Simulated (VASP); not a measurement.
# BaCrF6 (R-3m) in VASP: single point with r2SCAN

Aim: the single point of BaCrF6 with r2SCAN.

Everything below comes from runs of VASP 6.6.1. Logs are shortened: lines on timing, memory, paths and dates and some standing lists are left out, and cuts for length are marked.

## Step 1: The cell of the first run

The structure is trigonal, space group R-3m (No. 166). Conventional cell: a = 7.369 Å, b = 7.369 Å, c = 7.177 Å, α = 90.00°, β = 90.00°, γ = 120.00°. Within 3.6 Å of Ba (site symmetry -3m) lie 12 F at 2.72 to 3.02 Å and 2 Cr at 3.59 Å. F (site symmetry m) has 1 Cr at 1.84 Å within 2.4 Å. Within 2.4 Å of Cr (site symmetry -3m) lie 6 F at 1.84 Å.

## Step 2: Single point, r2SCAN

Contents of POSCAR:

```
BaCrF6
1.0
    3.6846334600      2.1273227300      2.3923971100
   -3.6846334600      2.1273227300      2.3923971100
    0.0000000000     -4.2546454500      2.3923971100
Ba F Cr
1 6 1
Direct
    0.5000000000      0.5000000000      0.5000000000
    0.2600000000      0.8970000000      0.2600000000
    0.2600000000      0.2600000000      0.8970000000
    0.8970000000      0.2600000000      0.2600000000
    0.7400000000      0.1030000000      0.7400000000
    0.1030000000      0.7400000000      0.7400000000
    0.7400000000      0.7400000000      0.1030000000
    0.0000000000      0.0000000000      0.0000000000
```

Contents of INCAR.step1:

```
SYSTEM = BaCrF6
  PREC = Accurate
  ENCUT = 520
  ISMEAR = -1
  SIGMA = 0.1
  LREAL = .False.
  LASPH = .True.
  NELM = 80
  NBANDS = 42
  GGA = PE
  ALGO = Normal
  EDIFF = 1E-4
  LWAVE = .True.
  LCHARG = .False.
```

Contents of INCAR.step2:

```
SYSTEM = BaCrF6
  PREC = Accurate
  ENCUT = 520
  EDIFF = 1E-7
  ISMEAR = -1
  SIGMA = 0.1
  LREAL = .False.
  LASPH = .True.
  NELM = 80
  ALGO = Normal
  ISIF = 2
  LWAVE = .False.
  LCHARG = .True.
  METAGGA = R2SCAN
  LMIXTAU = .True.
  LELF = .True.
  LVHAR = .True.
  NBANDS = 42
  ISTART = 1
```

Contents of KPOINTS:

```
regular mesh
0
Gamma
  5 5 5
  0 0 0
```

Potentials or basis: VASP PAW PBE potentials, release 64 (Ba_sv, F, Cr_pv).

Command:

```
> cat potpaw_PBE.64/Ba_sv/POTCAR potpaw_PBE.64/F/POTCAR potpaw_PBE.64/Cr_pv/POTCAR > POTCAR
> cp INCAR.step1 INCAR
> mpirun -np 1 vasp_std > vasp.out
> cp INCAR.step2 INCAR
> mpirun -np 1 vasp_std > vasp.out
```

OUTCAR:

```text
SYSTEM = BaCrF6
   PREC = Accurate
   ENCUT = 520
   EDIFF = 1E-7
   ISMEAR = -1
   LREAL = .False.
   LASPH = .True.
   NELM = 80
   ISIF = 2
   METAGGA = R2SCAN
   ISTART = 1

 ion  position               nearest neighbor table
   1  0.500  0.500  0.500-   3 2.72   7 2.72   4 2.72   5 2.72   6 2.72   2 2.72   7 3.02   3 3.02
                             6 3.02   5 3.02   2 3.02   4 3.02   8 3.59   8 3.59
   2  0.260  0.897  0.260-   8 1.84   1 2.72   1 3.02
   3  0.260  0.260  0.897-   8 1.84   1 2.72   1 3.02
   4  0.897  0.260  0.260-   8 1.84   1 2.72   1 3.02
   5  0.740  0.103  0.740-   8 1.84   1 2.72   1 3.02
   6  0.103  0.740  0.740-   8 1.84   1 2.72   1 3.02
   7  0.740  0.740  0.103-   8 1.84   1 2.72   1 3.02
   8  0.000  0.000  0.000-   3 1.84   7 1.84   4 1.84   5 1.84   6 1.84   2 1.84   1 3.59   1 3.59

  LATTYP: Found a trigonal (rhomboedric) cell.
 ALAT       =     4.8811445212
 COS(alpha) =    -0.1396582974

  Lattice vectors:

 A1 = (   3.6846334600,   2.1273227300,   2.3923971100)
 A2 = (  -3.6846334600,   2.1273227300,   2.3923971100)
 A3 = (   0.0000000000,  -4.2546454500,   2.3923971100)

Analysis of symmetry for initial positions (statically):
=====================================================================
 Subroutine PRICEL returns:
 Original cell was already a primitive cell.

 Routine SETGRP: Setting up the symmetry group for a
 trigonal (rhombohedral) supercell.

 Subroutine GETGRP returns: Found 12 space group operations
 (whereof 12 operations were pure point group operations)
 out of a pool of 12 trial point group operations.

The static configuration has the point symmetry D_3d.

Analysis of symmetry for dynamics (positions and initial velocities):
=====================================================================
 Subroutine PRICEL returns:
 Original cell was already a primitive cell.

 Routine SETGRP: Setting up the symmetry group for a
 trigonal (rhombohedral) supercell.

 Subroutine GETGRP returns: Found 12 space group operations
 (whereof 12 operations were pure point group operations)
 out of a pool of 12 trial point group operations.

The dynamic configuration has the point symmetry D_3d.

 Subroutine INISYM returns: Found 12 space group operations
 (whereof 12 operations are pure point group operations),
 and found     1 'primitive' translations

----------------------------------------------------------------------------------------

                                     Primitive cell

  volume of cell :     112.5155

  direct lattice vectors                    reciprocal lattice vectors
     3.684633460  2.127322730  2.392397110     0.135698708  0.078345737  0.139330269
    -3.684633460  2.127322730  2.392397110    -0.135698708  0.078345737  0.139330269
     0.000000000 -4.254645450  2.392397110     0.000000000 -0.156691474  0.139330269

  length of vectors
     4.881146347  4.881146347  4.881144521     0.209678606  0.209678606  0.209678664

  position of ions in fractional coordinates (direct lattice)
     0.500000000  0.500000000  0.500000000
     0.260000000  0.897000000  0.260000000
     0.260000000  0.260000000  0.897000000
     0.897000000  0.260000000  0.260000000
     0.740000000  0.103000000  0.740000000
     0.103000000  0.740000000  0.740000000
     0.740000000  0.740000000  0.103000000
     0.000000000  0.000000000  0.000000000

  ion indices of the primitive-cell ions
   primitive index   ion index
                 1           1
                 2           2
                 3           3
                 4           4
                 5           5
                 6           6
                 7           7
                 8           8

----------------------------------------------------------------------------------------

 KPOINTS: regular mesh

Automatic generation of k-mesh.
 Grid dimensions read from file:
 generate k-points for:    5    5    5

 Generating k-lattice:

  Cartesian coordinates                     Fractional coordinates (reciprocal lattice)
     0.027139742  0.015669147  0.027866054     0.200000000  0.000000000  0.000000000
    -0.027139742  0.015669147  0.027866054     0.000000000  0.200000000  0.000000000
     0.000000000 -0.031338295  0.027866054     0.000000000  0.000000000  0.200000000

  Length of vectors
     0.041935721  0.041935721  0.041935733

  Shift w.r.t. Gamma in fractional coordinates (k-lattice)
     0.000000000  0.000000000  0.000000000

 Subroutine IBZKPT returns following result:
 ===========================================

 Found     19 irreducible k-points:

 Following reciprocal coordinates:
            Coordinates               Weight
  0.000000  0.000000  0.000000      1.000000
  0.200000  0.000000  0.000000      6.000000
  0.400000  0.000000  0.000000      6.000000
  0.200000  0.200000  0.000000      6.000000
  0.400000  0.200000  0.000000     12.000000
 -0.400000  0.200000 -0.000000     12.000000
[... 11 lines left out ...]
  0.400000  0.400000  0.400000      2.000000
 -0.400000  0.400000  0.400000      6.000000
   k-points           NKPTS =     19   k-points in BZ     NKDIM =     19   number of bands    NBANDS=     42
   number of dos      NEDOS =    301   number of ions     NIONS =      8
   total plane-waves  NPLWV =  46656
   dimension x,y,z NGX =    36 NGY =   36 NGZ =   36
   dimension x,y,z NGXF=    72 NGYF=   72 NGZF=   72
   ions per type =               1   6   1
   NGX,Y,Z   is equivalent  to a cutoff of  12.26, 12.26, 12.26 a.u.
   NGXF,Y,Z  is equivalent  to a cutoff of  24.52, 24.52, 24.52 a.u.
 SYSTEM =  BaCrF6
   PREC   = accura    normal or accurate (medium, high low for compatibility)
   ISTART =      1    job   : 0-new  1-cont  2-samecut
   ICHARG =      0    charge: 1-file 2-atom 10-const
   ISPIN  =      1    spin polarized calculation?
   LNONCOLLINEAR =      F non collinear calculations
   LSORBIT =      F    spin-orbit coupling
   LASPH  =      T    aspherical Exc in radial PAW
   ENCUT  =  520.0 eV  38.22 Ry    6.18 a.u.   9.08  9.08  9.08*2*pi/ulx,y,z
   NELM   =     80;   NELMIN=  2; NELMDL=  0     # of ELM steps
   EDIFF  = 0.1E-06   stopping-criterion for ELM
   LREAL  =      F    real-space projection
   EDIFFG = 0.1E-05   stopping-criterion for IOM
   NSW    =      0    number of steps for IOM
   IBRION =     -1    ionic relax: 0-MD 1-quasi-New 2-CG
   NFREE  =      0    steps in history (QN), initial steepest desc. (CG)
   ISIF   =      2    stress and relaxation
   ISYM   =      2    0-nonsym 1-usesym 2-fastsym
   POTIM  = 0.5000    time-step for ionic-motion
   TEBEG  =    0.0;   TEEND  =   0.0 temperature during run
   PSTRESS=    0.0 pullay stress
   NELECT =      64.0000    total number of electrons
   NUPDOWN=      -1.0000    fix difference up-down
   EMIN   =  10.00;   EMAX   =-10.00  energy-range for DOS
   EFERMI =   0.00;   METHOD = LEGACY
   ISMEAR =    -1;   SIGMA  =   0.10  broadening in eV -4-tet -1-fermi 0-gaus
   EFERMI_NEDOS =   21; number of points for ismear=-14 and -15
   IALGO  =     38    algorithm
   IMIX   =      4    mixing-type and parameters
     AMIX     =   0.40;   BMIX     =  1.00
     AMIX_MAG =   1.60;   BMIX_MAG =  1.00
  volume/ion in A,a.u.               =      14.06        94.91
  Fermi-wavevector in a.u.,A,eV,Ry     =   1.356430  2.563281 25.033396  1.839903
  Thomas-Fermi vector in A             =   2.483434
   LORBIT       =      0    0 simple, 1 ext, 2 COOP (PROOUT), +10 PAW based schemes
   METAGGA = R2SCAN    functional components
   LHFCALC =     F    Hartree Fock is set to
   AEXX    =    0.0000 exact exchange contribution
   IVDW    =     0    specifies the selected vdW correction
   LEPSILON=     F    determine dielectric tensor
   LRPA    =     F    only Hartree local field effects (RPA)
 non-spin polarized calculation
  energy-cutoff  :      520.00
  volume of cell :      112.52
 maximum number of plane-waves:      3048
   NGX = 19   NGY = 19   NGZ = 19

 number of electron      64.0000063 magnetization

 Free energy of the ion-electron system (eV)
  ---------------------------------------------------
  ext. energy  EPLUGINS =         0.00000000
  ---------------------------------------------------
  free energy    TOTEN  =       -85.35748494 eV

  energy without entropy =      -85.03833952  energy(sigma->0) =      -85.19791223

 E-fermi :   1.1260     XC(G=0): -10.1723

 val. band max:        1.1221532799   @ k =   0.2000   0.2000   0.2000
 cond. band min:       1.1291115372   @ k =   0.2000   0.2000   0.0000
 fundamental gap:      0.0069582573
 Fermi energy:         1.1260316095

 k-point     1 :       0.0000    0.0000    0.0000
  band No.  band energies     occupation
      1     -45.4116      2.00000
      2     -45.4116      2.00000
      3     -45.0903      2.00000
      4     -25.8557      2.00000
      5     -23.7395      2.00000
      6     -23.2311      2.00000
[... 34 lines left out ...]
     41       9.4333      0.00000
     42       9.4333      0.00000

 k-point     2 :       0.2000    0.0000    0.0000
  band No.  band energies     occupation
      1     -45.4116      2.00000
      2     -45.4116      2.00000
      3     -45.0903      2.00000
      4     -25.8341      2.00000
      5     -23.7658      2.00000
      6     -23.2663      2.00000
[... 34 lines left out ...]
     41       9.2200      0.00000
     42       9.3072      0.00000

 k-point     3 :       0.4000    0.0000    0.0000
  band No.  band energies     occupation
      1     -45.4117      2.00000
      2     -45.4116      2.00000
      3     -45.0903      2.00000
      4     -25.7978      2.00000
      5     -23.8146      2.00000
      6     -23.2911      2.00000
[... 34 lines left out ...]
     41       9.1376      0.00000
     42       9.4202      0.00000

 k-point     4 :       0.2000    0.2000    0.0000
  band No.  band energies     occupation
      1     -45.4116      2.00000
      2     -45.4116      2.00000
      3     -45.0903      2.00000
      4     -25.8134      2.00000
      5     -23.7703      2.00000
      6     -23.2766      2.00000
[... 619 lines left out ...]
     41       9.0314      0.00000
     42       9.5167      0.00000

 k-point    18 :       0.4000    0.4000    0.4000
  band No.  band energies     occupation
      1     -45.4117      2.00000
      2     -45.4117      2.00000
      3     -45.0904      2.00000
      4     -25.7295      2.00000
      5     -23.6483      2.00000
      6     -23.3780      2.00000
[... 34 lines left out ...]
     41       9.3661      0.00000
     42       9.3661      0.00000

 k-point    19 :      -0.4000    0.4000    0.4000
  band No.  band energies     occupation
      1     -45.4117      2.00000
      2     -45.4117      2.00000
      3     -45.0904      2.00000
      4     -25.7310      2.00000
      5     -23.6617      2.00000
      6     -23.3849      2.00000
[... 34 lines left out ...]
     41       9.3134      0.00000
     42       9.4078      0.00000

------------------------ aborting loop because EDIFF is reached ----------------------------------------

  FORCE on cell =-STRESS in cart. coord.  units (eV):
  Direction    XX          YY          ZZ          XY          YZ          ZX
  --------------------------------------------------------------------------------------
  -------------------------------------------------------------------------------------
  Total       -1.8792821     -1.8792797      0.5065267      0.0000000      0.0000000      0.0000000
  in kB      -26.7602626    -26.7602276      7.2127475      0.0000000      0.0000000      0.0000000
  external PRESSURE =     -15.4359142 kB  Pullay stress =       0.0000000 kB

 VOLUME and BASIS-vectors are now :
 -----------------------------------------------------------------------------
  energy-cutoff  :      520.00
  volume of cell :      112.52
      direct lattice vectors                 reciprocal lattice vectors
     3.684633460  2.127322730  2.392397110     0.135698708  0.078345737  0.139330269
    -3.684633460  2.127322730  2.392397110    -0.135698708  0.078345737  0.139330269
     0.000000000 -4.254645450  2.392397110     0.000000000 -0.156691474  0.139330269

 POSITION                                       TOTAL-FORCE (eV/Angst)
 -----------------------------------------------------------------------------------
      0.00000      0.00000      3.58860         0.000000      0.000000     -0.000000
     -2.34711      1.35510      3.39003        -0.554175      0.319953      0.319022
      0.00000     -2.71021      3.39003         0.000000     -0.639906      0.319022
      2.34711      1.35510      3.39003         0.554175      0.319953      0.319022
      2.34711     -1.35510      3.78716         0.554175     -0.319953     -0.319022
     -2.34711     -1.35510      3.78716        -0.554175     -0.319953     -0.319022
      0.00000      2.71021      3.78716         0.000000      0.639906     -0.319022
      0.00000      0.00000      0.00000         0.000000      0.000000     -0.000000
 -----------------------------------------------------------------------------------
    total drift:                               -0.000000      0.000000     -0.000000

  FREE ENERGIE OF THE ION-ELECTRON SYSTEM (eV)
  ---------------------------------------------------
  free  energy   TOTEN  =       -85.3574849356 eV

  energy  without entropy=      -85.0383395200  energy(sigma->0) =      -85.19791223
```

Run time: 19 min. Hardware: 1 thread of Intel Xeon 8481C, shared host; peak memory 0.28 GiB.

Results:

```yaml
Free_energy: -85.3575 eV
Pressure: -1.5 GPa
Largest_force: 0.715 eV/Å
Band_gap_on_the_k_mesh: 0.04 eV
```

Forces on the atoms (eV/Å):
```
Ba   0.000  0.000  0.000
F   -0.554  0.320  0.319
F    0.000 -0.640  0.319
F    0.554  0.320  0.319
F    0.554 -0.320 -0.319
F   -0.554 -0.320 -0.319
F    0.000  0.640 -0.319
Cr   0.000  0.000  0.000
```

Caveat: the smearing spreads over this small gap; the PAW data sets were made with another functional, which shifts forces and pressure a little; spin-orbit coupling is left out, which moves the levels of the heavy elements; the run has no spin polarisation.

The gap in the log of VASP goes by the Fermi energy; the results here count the filled bands.